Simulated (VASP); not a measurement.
# TiClO (Pmmn) in VASP: further runs, part 2 of 2

VASP 6.6.1. Earlier steps stand in the parts before.

### 5 Single point, PBEsol+D4

This run uses another cell than the first one, of 17.14 Å³/atom.

INCAR

```
SYSTEM = TiClO
ALGO = Normal
EDIFF = 1E-6
ENCUT = 520
GGA = PS
ISIF = 2
ISMEAR = -1
IVDW = 13
LASPH = .True.
LCHARG = .True.
LELF = .True.
LREAL = .False.
LVHAR = .True.
LWAVE = .False.
NBANDS = 34
NELM = 80
PREC = Accurate
SIGMA = 0.1
```

KPOINTS

```
k-points
0
Gamma
  8 7 4
  0 0 0
```

POSCAR

```
TiClO
1.0
    3.3800000000      0.0000000000      0.0000000000
    0.0000000000      3.7900000000      0.0000000000
    0.0000000000      0.0000000000      8.0300000000
Ti Cl O
2 2 2
Direct
    0.0000000000      0.5000000000      0.1220000000
    0.5000000000      0.0000000000      0.8780000000
    0.5000000000      0.5000000000      0.3200000000
    0.0000000000      0.0000000000      0.6800000000
    0.5000000000      0.5000000000      0.9350000000
    0.0000000000      0.0000000000      0.0650000000
```

Potentials or basis: VASP PAW PBE potentials, release 64 (Ti_sv, Cl, O).

On the command line:

```console
cat potpaw_PBE.64/Ti_sv/POTCAR potpaw_PBE.64/Cl/POTCAR potpaw_PBE.64/O/POTCAR > POTCAR
mpirun -np 1 vasp_std > vasp.out
```

OUTCAR:

```text
SYSTEM = TiClO
   EDIFF = 1E-6
   ENCUT = 520
   GGA = PS
   ISIF = 2
   ISMEAR = -1
   IVDW = 13
   LASPH = .True.
   LREAL = .False.
   NELM = 80
   PREC = Accurate

 ion  position               nearest neighbor table
   1  0.000  0.500  0.122-   6 1.95   6 1.95   5 2.26   5 2.26   3 2.32   3 2.32
   2  0.500  0.000  0.878-   5 1.95   5 1.95   6 2.26   6 2.26   4 2.32   4 2.32
   3  0.500  0.500  0.320-   1 2.32   1 2.32
   4  0.000  0.000  0.680-   2 2.32   2 2.32
   5  0.500  0.500  0.935-   2 1.95   2 1.95   1 2.26   1 2.26
   6  0.000  0.000  0.065-   1 1.95   1 1.95   2 2.26   2 2.26

  LATTYP: Found a simple orthorhombic cell.
 ALAT       =     3.3800000000
 B/A-ratio  =     1.1213017751
 C/A-ratio  =     2.3757396450

  Lattice vectors:

 A1 = (   3.3800000000,   0.0000000000,   0.0000000000)
 A2 = (   0.0000000000,   3.7900000000,   0.0000000000)
 A3 = (   0.0000000000,   0.0000000000,   8.0300000000)

Analysis of symmetry for initial positions (statically):
=====================================================================
 Subroutine PRICEL returns:
 Original cell was already a primitive cell.

 Routine SETGRP: Setting up the symmetry group for a
 simple orthorhombic supercell.

 Subroutine GETGRP returns: Found  8 space group operations
 (whereof  4 operations were pure point group operations)
 out of a pool of  8 trial point group operations.

The static configuration has the point symmetry C_2v.
 The point group associated with its full space group is D_2h.

Analysis of symmetry for dynamics (positions and initial velocities):
=====================================================================
 Subroutine PRICEL returns:
 Original cell was already a primitive cell.

 Routine SETGRP: Setting up the symmetry group for a
 simple orthorhombic supercell.

 Subroutine GETGRP returns: Found  8 space group operations
 (whereof  4 operations were pure point group operations)
 out of a pool of  8 trial point group operations.

The dynamic configuration has the point symmetry C_2v.
 The point group associated with its full space group is D_2h.

 Subroutine INISYM returns: Found  8 space group operations
 (whereof  4 operations are pure point group operations),
 and found     1 'primitive' translations

----------------------------------------------------------------------------------------

                                     Primitive cell

  volume of cell :     102.8659

  direct lattice vectors                    reciprocal lattice vectors
     3.380000000  0.000000000  0.000000000     0.295857988  0.000000000  0.000000000
     0.000000000  3.790000000  0.000000000     0.000000000  0.263852243  0.000000000
     0.000000000  0.000000000  8.030000000     0.000000000  0.000000000  0.124533001

  length of vectors
     3.380000000  3.790000000  8.030000000     0.295857988  0.263852243  0.124533001

  position of ions in fractional coordinates (direct lattice)
     0.000000000  0.500000000  0.122000000
     0.500000000  0.000000000  0.878000000
     0.500000000  0.500000000  0.320000000
     0.000000000  0.000000000  0.680000000
     0.500000000  0.500000000  0.935000000
     0.000000000  0.000000000  0.065000000

  ion indices of the primitive-cell ions
   primitive index   ion index
                 1           1
                 2           2
                 3           3
[... 34 lines left out ...]
  0.250000  0.000000  0.000000      2.000000
  0.375000  0.000000  0.000000      2.000000
  0.500000  0.000000  0.000000      1.000000
  0.000000  0.142857  0.000000      2.000000
[... 16 lines left out ...]
  0.250000  0.000000  0.250000      4.000000
  0.375000  0.000000  0.250000      4.000000
 [... further k-points ...]
   k-points           NKPTS =     60   k-points in BZ     NKDIM =     60   number of bands    NBANDS=     34
   number of dos      NEDOS =    301   number of ions     NIONS =      6
   total plane-waves  NPLWV =  47040
   dimension x,y,z NGX =    28 NGY =   28 NGZ =   60
   dimension x,y,z NGXF=    56 NGYF=   56 NGZF=  120
   ions per type =               2   2   2
   NGX,Y,Z   is equivalent  to a cutoff of  13.77, 12.28, 12.42 a.u.
   NGXF,Y,Z  is equivalent  to a cutoff of  27.54, 24.56, 24.84 a.u.
 SYSTEM =  TiClO
   PREC   = accura    normal or accurate (medium, high low for compatibility)
   ISTART =      0    job   : 0-new  1-cont  2-samecut
   ICHARG =      2    charge: 1-file 2-atom 10-const
   ISPIN  =      1    spin polarized calculation?
   LNONCOLLINEAR =      F non collinear calculations
   LSORBIT =      F    spin-orbit coupling
   LASPH  =      T    aspherical Exc in radial PAW
   ENCUT  =  520.0 eV  38.22 Ry    6.18 a.u.   6.28  7.05 14.93*2*pi/ulx,y,z
   NELM   =     80;   NELMIN=  2; NELMDL= -5     # of ELM steps
   EDIFF  = 0.1E-05   stopping-criterion for ELM
   LREAL  =      F    real-space projection
   EDIFFG = 0.1E-04   stopping-criterion for IOM
   NSW    =      0    number of steps for IOM
   IBRION =     -1    ionic relax: 0-MD 1-quasi-New 2-CG
   NFREE  =      0    steps in history (QN), initial steepest desc. (CG)
   ISIF   =      2    stress and relaxation
   ISYM   =      2    0-nonsym 1-usesym 2-fastsym
   POTIM  = 0.5000    time-step for ionic-motion
   TEBEG  =    0.0;   TEEND  =   0.0 temperature during run
   PSTRESS=    0.0 pullay stress
   NELECT =      50.0000    total number of electrons
   NUPDOWN=      -1.0000    fix difference up-down
   EMIN   =  10.00;   EMAX   =-10.00  energy-range for DOS
   EFERMI =   0.00;   METHOD = LEGACY
   ISMEAR =    -1;   SIGMA  =   0.10  broadening in eV -4-tet -1-fermi 0-gaus
   EFERMI_NEDOS =   21; number of points for ismear=-14 and -15
   IALGO  =     38    algorithm
   IMIX   =      4    mixing-type and parameters
     AMIX     =   0.40;   BMIX     =  1.00
     AMIX_MAG =   1.60;   BMIX_MAG =  1.00
  volume/ion in A,a.u.               =      17.14       115.70
  Fermi-wavevector in a.u.,A,eV,Ry     =   1.287185  2.432427 22.542752  1.656846
  Thomas-Fermi vector in A             =   2.419215
   LORBIT       =      0    0 simple, 1 ext, 2 COOP (PROOUT), +10 PAW based schemes
   GGA     = PS    functional components
   LHFCALC =     F    Hartree Fock is set to
   AEXX    =    0.0000 exact exchange contribution
   IVDW    =    13    specifies the selected vdW correction
   LEPSILON=     F    determine dielectric tensor
   LRPA    =     F    only Hartree local field effects (RPA)
 non-spin polarized calculation
  energy-cutoff  :      520.00
  volume of cell :      102.87
 maximum number of plane-waves:      2788
 NGX is ok and might be reduce to    28
   NGX = 13   NGY = 15   NGZ = 29

 number of electron      50.0000009 magnetization

 Free energy of the ion-electron system (eV)
  ---------------------------------------------------
  ext. energy  EPLUGINS =         0.00000000
  ---------------------------------------------------
  free energy    TOTEN  =       -44.83099646 eV

  energy without entropy =      -44.64751545  energy(sigma->0) =      -44.73925595

 E-fermi :   5.4109     XC(G=0):  -9.7344

 val. band max:        5.3948745696   @ k =   0.0000   0.1429   0.0000
 cond. band min:       5.4249343098   @ k =   0.2500   0.1429   0.5000
 fundamental gap:      0.0300597402
 Fermi energy:         5.4108832280

 k-point     1 :       0.0000    0.0000    0.0000
  band No.  band energies     occupation
      1     -52.8242      2.00000
      2     -52.7938      2.00000
      3     -29.3914      2.00000
      4     -29.2941      2.00000
      5     -29.1933      2.00000
      6     -29.1283      2.00000
[... 877 lines left out ...]
     33       7.9238      0.00000
     34       8.1038      0.00000

 [... further k-points ...]

------------------------ aborting loop because EDIFF is reached ----------------------------------------

  DFT-D4 for vdW energy calculation

  Edisp (eV):   -0.65162

  FORCE on cell =-STRESS in cart. coord.  units (eV):
  Direction    XX          YY          ZZ          XY          YZ          ZX
  --------------------------------------------------------------------------------------
  -------------------------------------------------------------------------------------
  Total      -3.53990    -2.15924     0.90605     0.00000     0.00000     0.00000
  in kB     -55.13538   -33.63099    14.11202     0.00000     0.00000     0.00000
  external pressure =      -24.88 kB  Pullay stress =        0.00 kB

 VOLUME and BASIS-vectors are now :
 -----------------------------------------------------------------------------
  energy-cutoff  :      520.00
  volume of cell :      102.87
      direct lattice vectors                 reciprocal lattice vectors
     3.380000000  0.000000000  0.000000000     0.295857988  0.000000000  0.000000000
     0.000000000  3.790000000  0.000000000     0.000000000  0.263852243  0.000000000
     0.000000000  0.000000000  8.030000000     0.000000000  0.000000000  0.124533001

 POSITION                                       TOTAL-FORCE (eV/Angst)
 -----------------------------------------------------------------------------------
      0.00000      1.89500      0.97966         0.000000      0.000000     -1.806784
      1.69000      0.00000      7.05034         0.000000      0.000000      1.806784
      1.69000      1.89500      2.56960         0.000000      0.000000      1.019421
      0.00000      0.00000      5.46040         0.000000      0.000000     -1.019421
      1.69000      1.89500      7.50805         0.000000      0.000000      0.270067
      0.00000      0.00000      0.52195         0.000000      0.000000     -0.270067
 -----------------------------------------------------------------------------------
    total drift:                                0.000000      0.000000      0.000000

  FREE ENERGIE OF THE ION-ELECTRON SYSTEM (eV)
  ---------------------------------------------------
  free  energy   TOTEN  =       -45.4826200907 eV

  energy  without entropy=      -45.2991390825  energy(sigma->0) =      -45.39087959
```

Wall time 2.1 min (1 thread of Intel Xeon Platinum 8559C (Emerald Rapids), shared host); peak memory 0.32 GiB.

Results:

```yaml
Free_energy: -45.4826 eV
Pressure: -2.5 GPa
Largest_force: 1.807 eV/Å
Band_gap_on_the_k_mesh: zero (bands 25 and 26 overlap by 0.72 eV)
Dispersion_energy_per_atom: -0.109 eV
```

Forces in eV/Å, atoms in the order of the input:
```
Ti   0.000  0.000 -1.807
Ti   0.000  0.000  1.807
Cl   0.000  0.000  1.019
Cl   0.000  0.000 -1.019
O    0.000  0.000  0.270
O    0.000  0.000 -0.270
```

Caveat: the stress differs along the axes, from -6 to 1 GPa; the PAW data sets were made with another functional, which shifts forces and pressure a little; semilocal functionals often make such compounds metallic where correlation or magnetic order opens a gap, which also shifts bond lengths.

### 6 Single point, PBEsol+D4

This run uses another cell than the first one, of 17.60 Å³/atom.

INCAR

```
  PREC = Accurate
  ENCUT = 520
  EDIFF = 1E-6
  ISMEAR = -1
  SIGMA = 0.1
  LREAL = False
  LASPH = True
  NELM = 100
  ALGO = Normal
  ISIF = 2
  LWAVE = False
  LCHARG = False
  GGA = PS
  IVDW = 13
  NBANDS = 34
```

KPOINTS

```
regular mesh
0
Gamma
  8 7 4
```

Edit POSCAR of step 5 so:

```diff
@@ -2,5 +2,5 @@
 1.0
-    3.3800000000      0.0000000000      0.0000000000
-    0.0000000000      3.7900000000      0.0000000000
-    0.0000000000      0.0000000000      8.0300000000
+    3.4097812702      0.0000000000      0.0000000000
+    0.0000000000      3.8233937911      0.0000000000
+    0.0000000000      0.0000000000      8.1007525443
 Ti Cl O
```

Potentials or basis: VASP PAW PBE potentials, release 64 (Ti_sv, Cl, O).

On the command line:

```console
cat potpaw_PBE.64/Ti_sv/POTCAR potpaw_PBE.64/Cl/POTCAR potpaw_PBE.64/O/POTCAR > POTCAR
mpirun -np 1 vasp_std > vasp.out
```

Run time: 2.1 min. Hardware: 1 thread of Intel Xeon Platinum 8559C (Emerald Rapids), shared host; peak memory 0.32 GiB.

It converged, with:

```
Free energy                : -45.4194 eV
Pressure                   : -5.1 GPa
Largest force              : 1.789 eV/Å
Band gap on the k mesh     : zero (bands 25 and 26 overlap by 0.70 eV)
Dispersion energy per atom : -0.106 eV
```

Forces on the atoms (eV/Å):
```
Ti   0.000  0.000 -1.789
Ti   0.000  0.000  1.789
Cl   0.000  0.000  0.713
Cl   0.000  0.000 -0.713
O    0.000  0.000  0.282
O    0.000  0.000 -0.282
```

Stress tensor (GPa, compression positive):
```
-7.69  0.00  0.00
 0.00 -6.51  0.00
 0.00  0.00 -1.02
```

Levels at points of the mesh, in eV from the Fermi level:
| k point | band 20 | band 21 | band 22 | band 23 | band 24 | band 25 | band 26 | band 27 | band 28 | band 29 |
| --- | --- | --- | --- | --- | --- | --- | --- | --- | --- | --- |
| (0.00, 0.00, 0.00) | -4.54 | -4.39 | -4.27 | -4.10 | -3.71 | -0.52 | -0.35 | -0.09 | 0.47 | 1.24 |
| (0.50, 0.00, 0.00) | -5.24 | -4.35 | -4.35 | -4.16 | -4.16 | 0.09 | 0.09 | 0.65 | 0.65 | 0.78 |
| (0.00, 0.00, 0.50) | -4.61 | -4.58 | -4.34 | -4.29 | -3.74 | -0.49 | -0.35 | -0.11 | 0.47 | 1.20 |
| (0.50, 0.00, 0.50) | -5.22 | -4.40 | -4.40 | -4.16 | -4.16 | 0.10 | 0.10 | 0.65 | 0.65 | 0.77 |

Caveat: the stress differs along the axes, from -8 to -1 GPa; the PAW data sets were made with another functional, which shifts forces and pressure a little; semilocal functionals often make such compounds metallic where correlation or magnetic order opens a gap, which also shifts bond lengths.

### 7 Summary

```csv
cell,gap on the mesh (eV),pressure (GPa),largest force (eV/Å)
"a = 3.287, b = 3.686, c = 7.810 Å, 6 atoms",none,7.9,2.14
"a = 3.319, b = 3.721, c = 7.885 Å, 6 atoms",none,3.9,1.83
"a = 3.350, b = 3.756, c = 7.958 Å, 6 atoms",none,0.5,1.82
"a = 3.380, b = 3.790, c = 8.030 Å, 6 atoms",none,-2.5,1.81
"a = 3.410, b = 3.823, c = 8.101 Å, 6 atoms",none,-5.1,1.79
```

Alike in all rows: task single point; level PBEsol+D4; potentials or basis VASP PAW PBE potentials, release 64 (Ti_sv, Cl, O); no spin polarisation; k mesh 8 × 7 × 4; cutoff (eV) 520; smearing fermi-dirac 0.1 eV.

Caveats: the PAW data sets were made with another functional, which shifts forces and pressure a little; semilocal functionals often make such compounds metallic where correlation or magnetic order opens a gap, which also shifts bond lengths; the stress differs along the axes, from 3 to 11 GPa (at least some runs); the stress differs along the axes, from -0 to 7 GPa (at least some runs); the stress differs along the axes, from -3 to 4 GPa (at least some runs); the stress differs along the axes, from -6 to 1 GPa (at least some runs); the stress differs along the axes, from -8 to -1 GPa (at least some runs).

Total energies depend on the potentials used, so only differences within one code and one set of settings carry meaning.

### 8 Comparison with measurements

Step 4. Against the measured gap of TiClO, 2 eV (optical; quoted in “Unusual quasi-one-dimensional electron dispersions in the spin-1/2 quantum magnet TiOCl”, 2005, arxiv:cond-mat/0506203), the calculated 0.00 eV is off by -2.00 eV. So large a miss can be the level of theory's own, or it may mean another phase, state or a wrong row. The value is that of PBEsol+D4 on a finite k mesh, which can miss the band edges, without temperature or zero-point motion. Semilocal functionals fall short of measured gaps as a rule.

The gap in the log of VASP goes by the Fermi energy; the results here count the filled bands.